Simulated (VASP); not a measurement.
# A VASP study of Tl (LDA): structure first, properties next, part 2 of 4

What structure does Tl take at this level, and what are its properties? The start is a computed cell from the Materials Project.

VASP 6.6.1; LDA; plane waves and PAW (Tl_d).

Still holding for the runs below: The k-mesh is coarse for a metal.

So far. Step 2 (Full relaxation (LDA)): It ends with forces that vanish by symmetry and a pressure of 0.04 GPa. The relaxed cell has a = 3.589, c = 9.895 Å (conventional setting).

## Step 3: Second relaxation

A relaxation keeps the plane waves of the cell it began with, so it is repeated from the new cell, on a basis made for it. The mesh changes with the cell too.

Input file INCAR:

```
SYSTEM = Tl
PREC = Accurate
ENCUT = 400
EDIFF = 1E-06
NELM = 100
ISMEAR = -1
SIGMA = 0.05
LREAL = .FALSE.
ALGO = Normal
GGA = CA
NBANDS = 32
LORBIT = 11
LWAVE = .FALSE.
LCHARG = .FALSE.
KPAR = 2
IBRION = 2
NSW = 60
ISIF = 3
EDIFFG = -0.01
```

Input file POSCAR:

```
Tl
1.0
    3.5889817745      0.0000000000      0.0000000000
   -1.7944908872      3.1081493903      0.0000000000
    0.0000000000      0.0000000000      9.8948968510
Tl
4
Direct
    0.6666666667      0.3333333333      0.7500000000
    0.0000000000      0.0000000000      0.5000000000
    0.3333333333      0.6666666667      0.2500000000
    0.0000000000      0.0000000000      0.0000000000
```

Input file KPOINTS:

```
Automatic mesh
0
Gamma
7 7 3
0 0 0
```

The projector-augmented-wave data sets are Tl_d (LDA family, release 64).

The run is started by

```bash
mpirun -np 2 vasp_std
```

Output:

```text
[... set-up lines as in an earlier step ...]
 entering main loop
       N       E                     dE             d eps       ncg     rms          rms(c)
DAV:   1     0.251296313592E+03    0.25130E+03   -0.24253E+04  1048   0.124E+03
DAV:   2    -0.608558042594E+01   -0.25738E+03   -0.25397E+03  1136   0.299E+02
DAV:   3    -0.116978186124E+02   -0.56122E+01   -0.55789E+01  1192   0.386E+01
DAV:   4    -0.117365396379E+02   -0.38721E-01   -0.38718E-01  1096   0.343E+00
DAV:   5    -0.117371357312E+02   -0.59609E-03   -0.59609E-03  1232   0.422E-01    0.535E+00
DAV:   6    -0.116138082566E+02    0.12333E+00   -0.22793E-01  1072   0.310E+00    0.365E+00
DAV:   7    -0.115906675744E+02    0.23141E-01   -0.12925E-01  1048   0.229E+00    0.815E-01
DAV:   8    -0.115869783177E+02    0.36893E-02   -0.18898E-02  1112   0.874E-01    0.574E-02
DAV:   9    -0.115869875170E+02   -0.91993E-05   -0.10348E-04  1192   0.676E-02    0.166E-02
DAV:  10    -0.115869867071E+02    0.80991E-06   -0.12685E-05  1144   0.238E-02    0.853E-03
DAV:  11    -0.115869861708E+02    0.53626E-06   -0.29140E-06   792   0.114E-02
   1 F= -.11586986E+02 E0= -.11574318E+02  d E =-.115870E+02
 curvature:   0.00 expect dE= 0.000E+00 dE for cont linesearch  0.000E+00
 trial: gam= 0.00000 g(F)=  0.468E-48 g(S)=  0.559E-01 ort = 0.000E+00 (trialstep = 0.100E+01)
 search vector abs. value=  0.559E-01
 bond charge predicted
       N       E                     dE             d eps       ncg     rms          rms(c)
DAV:   1    -0.119197176171E+02   -0.33273E+00   -0.11542E+01  1056   0.203E+01    0.249E+00
DAV:   2    -0.117207025336E+02    0.19902E+00   -0.20076E-01  1064   0.325E+00    0.136E+00
DAV:   3    -0.116413873965E+02    0.79315E-01   -0.11768E-01  1064   0.248E+00    0.540E-01
DAV:   4    -0.116383598652E+02    0.30275E-02   -0.14471E-02  1152   0.757E-01    0.870E-02
DAV:   5    -0.116382033959E+02    0.15647E-03   -0.18497E-03  1080   0.291E-01    0.600E-02
DAV:   6    -0.116381689166E+02    0.34479E-04   -0.11993E-04  1096   0.731E-02    0.124E-02
DAV:   7    -0.116381675210E+02    0.13956E-05   -0.53114E-06  1136   0.153E-02    0.419E-03
DAV:   8    -0.116381673627E+02    0.15829E-06   -0.33336E-07   608   0.441E-03
   2 F= -.11638167E+02 E0= -.11627999E+02  d E =-.511812E-01
[...]
3 F= -.11703172E+02 E0= -.11696558E+02  d E =-.116186E+00
[...]
4 F= -.11705007E+02 E0= -.11698968E+02  d E =-.118021E+00
[...]
5 F= -.11732132E+02 E0= -.11725028E+02  d E =-.271248E-01
[...]
6 F= -.11732399E+02 E0= -.11725143E+02  d E =-.273920E-01
[...]
7 F= -.11732469E+02 E0= -.11725242E+02  d E =-.274625E-01
[...]
8 F= -.11734030E+02 E0= -.11727081E+02  d E =-.156073E-02
 trial-energy change:   -0.001561  1 .order   -0.001553   -0.002759   -0.000348
 step:   1.1231(harm=  1.1261)  dis= 0.00000  next Energy=   -11.734055 (dE=-0.159E-02)
 bond charge predicted
       N       E                     dE             d eps       ncg     rms          rms(c)
DAV:   1    -0.117346734751E+02   -0.64317E-03   -0.18203E-02  1064   0.837E-01    0.128E-01
DAV:   2    -0.117341932816E+02    0.48019E-03   -0.83992E-04  1064   0.197E-01    0.552E-02
DAV:   3    -0.117340761951E+02    0.11709E-03   -0.21041E-04  1088   0.997E-02    0.323E-02
DAV:   4    -0.117340617828E+02    0.14412E-04   -0.34010E-05  1104   0.393E-02    0.388E-03
DAV:   5    -0.117340615065E+02    0.27634E-06   -0.53483E-06  1000   0.149E-02
   9 F= -.11734062E+02 E0= -.11727146E+02  d E =-.159210E-02
 curvature:  -0.75 expect dE=-0.146E-04 dE for cont linesearch -0.186E-06
 trial: gam=-0.02881 g(F)=  0.221E-48 g(S)=  0.195E-04 ort =-0.304E-04 (trialstep = 0.101E+01)
 search vector abs. value=  0.244E-04
 reached required accuracy - stopping structural energy minimisation
```

It took 31 s on 2 MPI ranks of Intel Xeon 6975P-C (Granite Rapids), shared host; peak memory 0.33 GiB; 61 s of CPU time.

OUTCAR, selected parts (step 3):

```text
  LATTYP: Found a hexagonal cell.
 ALAT       =     3.5889817745
 C/A-ratio  =     2.7570206462

 Found     16 irreducible k-points:

   dimension x,y,z NGX =    24 NGY =   24 NGZ =   70
   dimension x,y,z NGXF=    48 NGYF=   48 NGZF=  140

   ENCUT  =  400.0 eV  29.40 Ry    5.42 a.u.   5.85  5.85 16.14*2*pi/ulx,y,z

   NELECT =      52.0000    total number of electrons

 E-fermi :   6.6628

 k-point     1 :       0.0000    0.0000    0.0000
  band No.  band energies     occupation
    ...
     21      -3.5897      2.00000
     22      -2.0470      2.00000
     23      -2.0177      2.00000
     24       1.9468      2.00000
     25       3.8458      2.00000
     26      10.6701      0.00000
     27      10.6759      0.00000
     28      14.7807      0.00000
     29      14.7807      0.00000
     30      15.8704      0.00000
    ...

 k-point     2 :       0.1429    0.0000    0.0000
  band No.  band energies     occupation
    ...
     21      -3.1817      2.00000
     22      -1.6253      2.00000
     23      -1.5980      2.00000
     24       2.1836      2.00000
     25       4.3683      2.00000
     26      10.7152      0.00000
     27      10.7800      0.00000
     28      11.6784      0.00000
     29      13.0628      0.00000
     30      13.1135      0.00000
    ...

  Total       -0.0284224     -0.0284224     -0.0013537     -0.0000000      0.0000000      0.0000000
  in kB       -0.4182126     -0.4182126     -0.0199184     -0.0000000      0.0000000      0.0000000
  external PRESSURE =      -0.2854479 kB  Pullay stress =       0.0000000 kB

  energy-cutoff  :      400.00
  volume of cell :      108.89
      direct lattice vectors                 reciprocal lattice vectors
     3.424990130 -0.000000000 -0.000000000     0.291971644  0.168569907  0.000000000
    -1.712495065  2.966128460 -0.000000000     0.000000000  0.337139815  0.000000000
     0.000000000 -0.000000000 10.718260493     0.000000000  0.000000000  0.093298721

 POSITION                                       TOTAL-FORCE (eV/Angst)
 -----------------------------------------------------------------------------------
      1.71250      0.98871      8.03870        -0.000000     -0.000000     -0.000000
      0.00000     -0.00000      5.35913         0.000000      0.000000      0.000000
     -0.00000      1.97742      2.67957        -0.000000     -0.000000      0.000000
      0.00000      0.00000      0.00000         0.000000      0.000000      0.000000
 -----------------------------------------------------------------------------------
    total drift:                               -0.000000      0.000000      0.000000

  FREE ENERGIE OF THE ION-ELECTRON SYSTEM (eV)
  ---------------------------------------------------
  free  energy   TOTEN  =       -11.7340615065 eV

  energy  without entropy=      -11.7202307394  energy(sigma->0) =      -11.72714612

 total charge
# of ion       s       p       d       tot
------------------------------------------
    1        1.182   0.420   9.633  11.235
    2        1.182   0.420   9.634  11.235
    3        1.182   0.420   9.633  11.235
    4        1.182   0.420   9.634  11.235
--------------------------------------------------
tot          4.728   1.679  38.533  44.940

[... 4 parts as in an earlier step ...]

[... 7 further parts left out ...]
```

CONTCAR:

```
Tl
   1.00000000000000
     3.4249901296150380   -0.0000000000025570   -0.0000000000000000
    -1.7124950647620181    2.9661284598408142   -0.0000000000000000
     0.0000000000000000   -0.0000000000000000   10.7182604933655696
  Tl
     4
Direct
     0.6666666667000030    0.3333333332999970    0.7500000000000000
     0.0000000000000000    0.0000000000000000    0.5000000000000000
     0.3333333332999970    0.6666666667000030    0.2500000000000000
     0.0000000000000000    0.0000000000000000    0.0000000000000000
```

Relaxation path:

| step | energy less that of the first step (eV) | largest force (eV/Å) | pressure (GPa) | volume (Å³) |
| --- | --- | --- | --- | --- |
| 1 | 0.0000 | 0.0000 | 0.37 | 110.38 |
| 2 | -0.0512 | 0.0000 | -0.28 | 111.36 |
| 3 | -0.1162 | 0.0000 | -1.86 | 113.94 |
| 4 | -0.1180 | 0.0000 | -1.55 | 113.42 |
| 5 | -0.1451 | 0.0000 | -0.47 | 109.87 |
| 6 | -0.1454 | 0.0000 | -0.30 | 109.45 |
| 7 | -0.1455 | 0.0000 | -0.36 | 109.53 |
| 8 | -0.1470 | 0.0000 | -0.07 | 108.97 |
| 9 | -0.1471 | 0.0000 | -0.03 | 108.89 |

| conventional cell, symmetrised | before | after | change |
| --- | --- | --- | --- |
| a (Å) | 3.589 | 3.425 | -4.6 % |
| b (Å) | 3.589 | 3.425 | -4.6 % |
| c (Å) | 9.895 | 10.718 | +8.3 % |
| volume (Å³/atom) | 27.59 | 27.22 | -1.4 % |

The relaxed structure:

```cif
data_structure
_symmetry_space_group_name_H-M 'P 1'
_symmetry_Int_Tables_number 1
_cell_length_a 3.4250
_cell_length_b 3.4250
_cell_length_c 10.7183
_cell_angle_alpha 90.000
_cell_angle_beta 90.000
_cell_angle_gamma 120.000
_cell_volume 108.89
loop_
_atom_site_label
_atom_site_type_symbol
_atom_site_fract_x
_atom_site_fract_y
_atom_site_fract_z
_atom_site_occupancy
Tl1 Tl 0.66667 0.33333 0.75000 1
Tl2 Tl 0.00000 0.00000 0.50000 1
Tl3 Tl 0.33333 0.66667 0.25000 1
Tl4 Tl 0.00000 0.00000 0.00000 1
```

Numbers from this step:

- free energy (TOTEN): -11.73 eV
- energy at zero smearing: -11.73 eV
- Fermi energy: 6.663 eV
- pressure: -0.02854 GPa
- SCF cycles over all ionic steps: 65

It ends with forces that vanish by symmetry and a pressure of -0.03 GPa.

## Step 4: Single point with fields (LDA)

The relaxed cell gets a fresh self-consistent run, on a basis set for its own volume, to fix the density and to check the remaining stress.

INCAR, as its differences from that of step 3:

```diff
@@ -13,7 +13,5 @@
 LWAVE = .FALSE.
-LCHARG = .FALSE.
-KPAR = 2
-IBRION = 2
-NSW = 60
-ISIF = 3
-EDIFFG = -0.01
+LCHARG = .TRUE.
+ISIF = 2
+LELF = .TRUE.
+LVHAR = .TRUE.
```

Input file POSCAR:

```
Tl
1.0
    3.4249901296      0.0000000000      0.0000000000
   -1.7124950648      2.9661284598      0.0000000000
    0.0000000000      0.0000000000     10.7182604934
Tl
4
Direct
    0.6666666667      0.3333333333      0.7500000000
    0.0000000000      0.0000000000      0.5000000000
    0.3333333333      0.6666666667      0.2500000000
    0.0000000000      0.0000000000      0.0000000000
```

Input file KPOINTS:

```
Automatic mesh
0
Gamma
8 8 2
0 0 0
```

The run is started by

```bash
mpirun -np 2 vasp_std
```

Output:

```text
[banner, memory and clock lines left out]
running    2 mpi-ranks, on    1 nodes
 distrk:  each k-point on    2 cores,    1 groups
 distr:  one band on    1 cores,    2 groups

 POSCAR found type information on POSCAR Tl
 POSCAR found :  1 types and       4 ions
 LDA part: xc-table for (Slater(with rela. corr.)+CA(PZ))
 , standard interpolation
 POSCAR, INCAR and KPOINTS ok, starting setup
 FFT: planning ... GRIDC
 FFT: planning ... GRID_SOFT
 FFT: planning ... GRID
 WAVECAR not read
 entering main loop
       N       E                     dE             d eps       ncg     rms          rms(c)
DAV:   1     0.256329057492E+03    0.25633E+03   -0.24382E+04  1304   0.124E+03
DAV:   2    -0.598840287636E+01   -0.26232E+03   -0.25817E+03  1448   0.303E+02
DAV:   3    -0.116475689028E+02   -0.56592E+01   -0.56001E+01  1440   0.394E+01
DAV:   4    -0.116815372449E+02   -0.33968E-01   -0.33951E-01  1416   0.342E+00
DAV:   5    -0.116820658720E+02   -0.52863E-03   -0.52862E-03  1456   0.413E-01    0.521E+00
DAV:   6    -0.115583646234E+02    0.12370E+00   -0.23493E-01  1360   0.314E+00    0.359E+00
DAV:   7    -0.115367017996E+02    0.21663E-01   -0.13195E-01  1384   0.230E+00    0.819E-01
DAV:   8    -0.115328289371E+02    0.38729E-02   -0.19183E-02  1352   0.891E-01    0.571E-02
DAV:   9    -0.115328415083E+02   -0.12571E-04   -0.11467E-04  1536   0.703E-02    0.181E-02
DAV:  10    -0.115328413764E+02    0.13191E-06   -0.15255E-05  1408   0.268E-02    0.910E-03
DAV:  11    -0.115328405915E+02    0.78490E-06   -0.30390E-06   944   0.121E-02
   1 F= -.11532841E+02 E0= -.11515390E+02  d E =-.349021E-01
```

Run time: 7.6 s. Hardware: 2 MPI ranks; peak memory 0.27 GiB; 14 s of CPU time.

From OUTCAR (step 4):

```text
  LATTYP: Found a hexagonal cell.
 ALAT       =     3.4249901296
 C/A-ratio  =     3.1294281408

 Found     20 irreducible k-points:

   k-points           NKPTS =     20   k-points in BZ     NKDIM =     20   number of bands    NBANDS=     32

   ENCUT  =  400.0 eV  29.40 Ry    5.42 a.u.   5.59  5.59 17.48*2*pi/ulx,y,z

   NELECT =      52.0000    total number of electrons

 E-fermi :   6.7824

 k-point     1 :       0.0000    0.0000    0.0000
  band No.  band energies     occupation
    ...
     21      -3.5881      2.00000
     22      -2.0530      2.00000
     23      -2.0175      2.00000
     24       1.9470      2.00000
     25       3.8354      2.00000
     26      10.6563      0.00000
     27      10.6796      0.00000
     28      14.7796      0.00000
     29      14.7796      0.00000
     30      15.8374      0.00000
    ...

 k-point     2 :       0.1250   -0.0000    0.0000
  band No.  band energies     occupation
    ...
     21      -3.2765      2.00000
     22      -1.7302      2.00000
     23      -1.6926      2.00000
     24       2.1281      2.00000
     25       4.2380      2.00000
     26      10.7368      0.00000
     27      10.7810      0.00000
     28      12.1673      0.00000
     29      13.5235      0.00000
     30      13.5355      0.00000
    ...

  Total        0.2527087      0.2527087     -0.0368905     -0.0000000      0.0000000      0.0000000
  in kB        3.7184089      3.7184089     -0.5428153     -0.0000000      0.0000000      0.0000000
  external PRESSURE =       2.2980008 kB  Pullay stress =       0.0000000 kB

  energy-cutoff  :      400.00
  volume of cell :      108.89
      direct lattice vectors                 reciprocal lattice vectors
     3.424990130  0.000000000  0.000000000     0.291971644  0.168569907  0.000000000
    -1.712495065  2.966128460  0.000000000     0.000000000  0.337139815  0.000000000
     0.000000000  0.000000000 10.718260493     0.000000000  0.000000000  0.093298721

 POSITION                                       TOTAL-FORCE (eV/Angst)
 -----------------------------------------------------------------------------------
      1.71250      0.98871      8.03870        -0.000000     -0.000000      0.000000
      0.00000      0.00000      5.35913        -0.000000      0.000000     -0.000000
     -0.00000      1.97742      2.67957         0.000000      0.000000     -0.000000
      0.00000      0.00000      0.00000        -0.000000      0.000000     -0.000000
 -----------------------------------------------------------------------------------
    total drift:                               -0.000000      0.000000      0.000000

  FREE ENERGIE OF THE ION-ELECTRON SYSTEM (eV)
  ---------------------------------------------------
  free  energy   TOTEN  =       -11.5328405915 eV

  energy  without entropy=      -11.4979385031  energy(sigma->0) =      -11.51538955

 total charge
# of ion       s       p       d       tot
------------------------------------------
    1        1.173   0.429   9.633  11.234
    2        1.187   0.414   9.635  11.236
    3        1.173   0.429   9.633  11.234
    4        1.187   0.414   9.635  11.236
--------------------------------------------------
tot          4.719   1.687  38.535  44.941

[... 3 parts as in an earlier step ...]

[... 7 further parts left out ...]
```

Numbers from this step:

* SCF cycles: 11
* irreducible k-points: 20
* free energy (TOTEN): -11.53 eV
* energy at zero smearing: -11.52 eV
* Fermi energy: 6.782 eV
* pressure: 0.2298 GPa

Valence electrons inside each PAW sphere by angular momentum. Sphere charges, by row:

| atom | s (e) | p (e) | d (e) | tot (e) |
| --- | --- | --- | --- | --- |
| Tl1 | 1.173 | 0.429 | 9.633 | 11.23 |
| Tl2 | 1.187 | 0.414 | 9.635 | 11.24 |
| Tl3 | 1.173 | 0.429 | 9.633 | 11.23 |
| Tl4 | 1.187 | 0.414 | 9.635 | 11.24 |

ELF in the ac plane at fractional y = 0.000, with atoms of Tl within 0.2 Å of it. It is the smooth field of the valence electrons, not physical close to the nuclei.

Ten even steps from '_' (0.06) to '@' (0.45), each cell a mean:
```
____==%%@@**--::==**@@%%--__
##%%@@%%**==::::--==##@@@@##
##****==--::::::::::--++**##
----::::--==++++====--::::--
::::--==++##%%%%##**++==::::
::::--++**%%@@@@@@%%**==--::
::::--++**%%@@@@@@##**==--::
::::::--==++**##**++==--::::
====----::----------::--====
%%%%%%**==--::::::--++**%%%%
--==##@@##++--::--++%%@@##==
==__::%%@@**==::==##@@**..__
____==%%@@**--::==**@@%%--__
##%%@@%%**==::::--==##@@@@##
##****==--::::::::::--++**##
----::::--==++++====--::::--
::::--==++##%%%%##**++==::::
::::--++##%%@@@@@@%%**==--::
::::--++**%%@@@@@@##**==--::
::::::--==++**##**++==--::::
====----::----------::--====
%%%%%%**==--::::::--++**%%%%
--==##@@##++--::--++%%@@##==
==__::%%@@**==::==##@@**..__
```
Columns run along a (3.4 Å), rows up along c (10.7 Å). Atoms in or near the plane, at fractional coordinates: Tl at (0.00, 0.50), Tl at (0.00, 0.00).

Electrostatic potential energy in the ac plane at fractional y = 0.000, with atoms of Tl within 0.2 Å of it. With pseudopotentials it is smooth inside the atoms' cores, unlike the true potential.

Ten even steps from '0' (-75 eV) to '9' (3 eV), each cell a mean:
```
00258999997410
44689999999764
99999999999999
99999999999999
99999998999999
99999877889999
99999988899999
99999999999999
99999999999999
77899999999987
12468999998632
00147999997300
00258999997410
44689999999764
99999999999999
99999999999999
99999998999999
99999887889999
99999888899999
99999999999999
99999999999999
77899999999987
12468999998632
00147999997300
```
Columns run along a (3.4 Å; values clipped at the 3rd and 97th percentile), rows up along c (10.7 Å). Atoms in or near the plane, at fractional coordinates: Tl at (0.00, 0.50), Tl at (0.00, 0.00).

Valence density in the ac plane at fractional y = 0.000, with atoms of Tl within 0.2 Å of it. It is the smooth field of the valence electrons, not physical close to the nuclei.

Ten steps, logarithmic in the rise over the least value, from '0' (0.1 e/Å³) to '9' (6.7 e/Å³), each cell a mean:
```
99864210135789
76542100013466
33211000001223
00001111110000
00012333322100
00123444432100
00012344432100
00011222221000
11110000000111
54431000012345
88753200124678
99874210135789
99864210135789
76542100013466
33211000001223
00001111110000
00012333322100
00123444432100
00012344432100
00011222221000
11110000000111
54431000012345
88753200124678
99874210135789
```
Columns run along a (3.4 Å), rows up along c (10.7 Å). Atoms in or near the plane, at fractional coordinates: Tl at (0.00, 0.50), Tl at (0.00, 0.00).

In this run the pressure is 0.23 GPa, small enough to go on.

[end of part 2 of 4]

[Lines on the potential files, build, host, timing and source positions are cut from VASP's logs without a mark.]

[Logs are printed without paths, hosts, clocks, repeated set-up lines and the standing remarks that a program may print on its own settings, such as how far it seeks lower states.]

[Hosts, paths, dates, database ids (printed as entryN), source tags and the programs' standing remarks are cut or masked in the printed files.]

[A measured line is paired with the nearest computed mode of its activity, which favours agreement.]

[In band tables of VASP the shares of atoms and orbitals are scaled to a sum of 1 inside the atoms' spheres.]
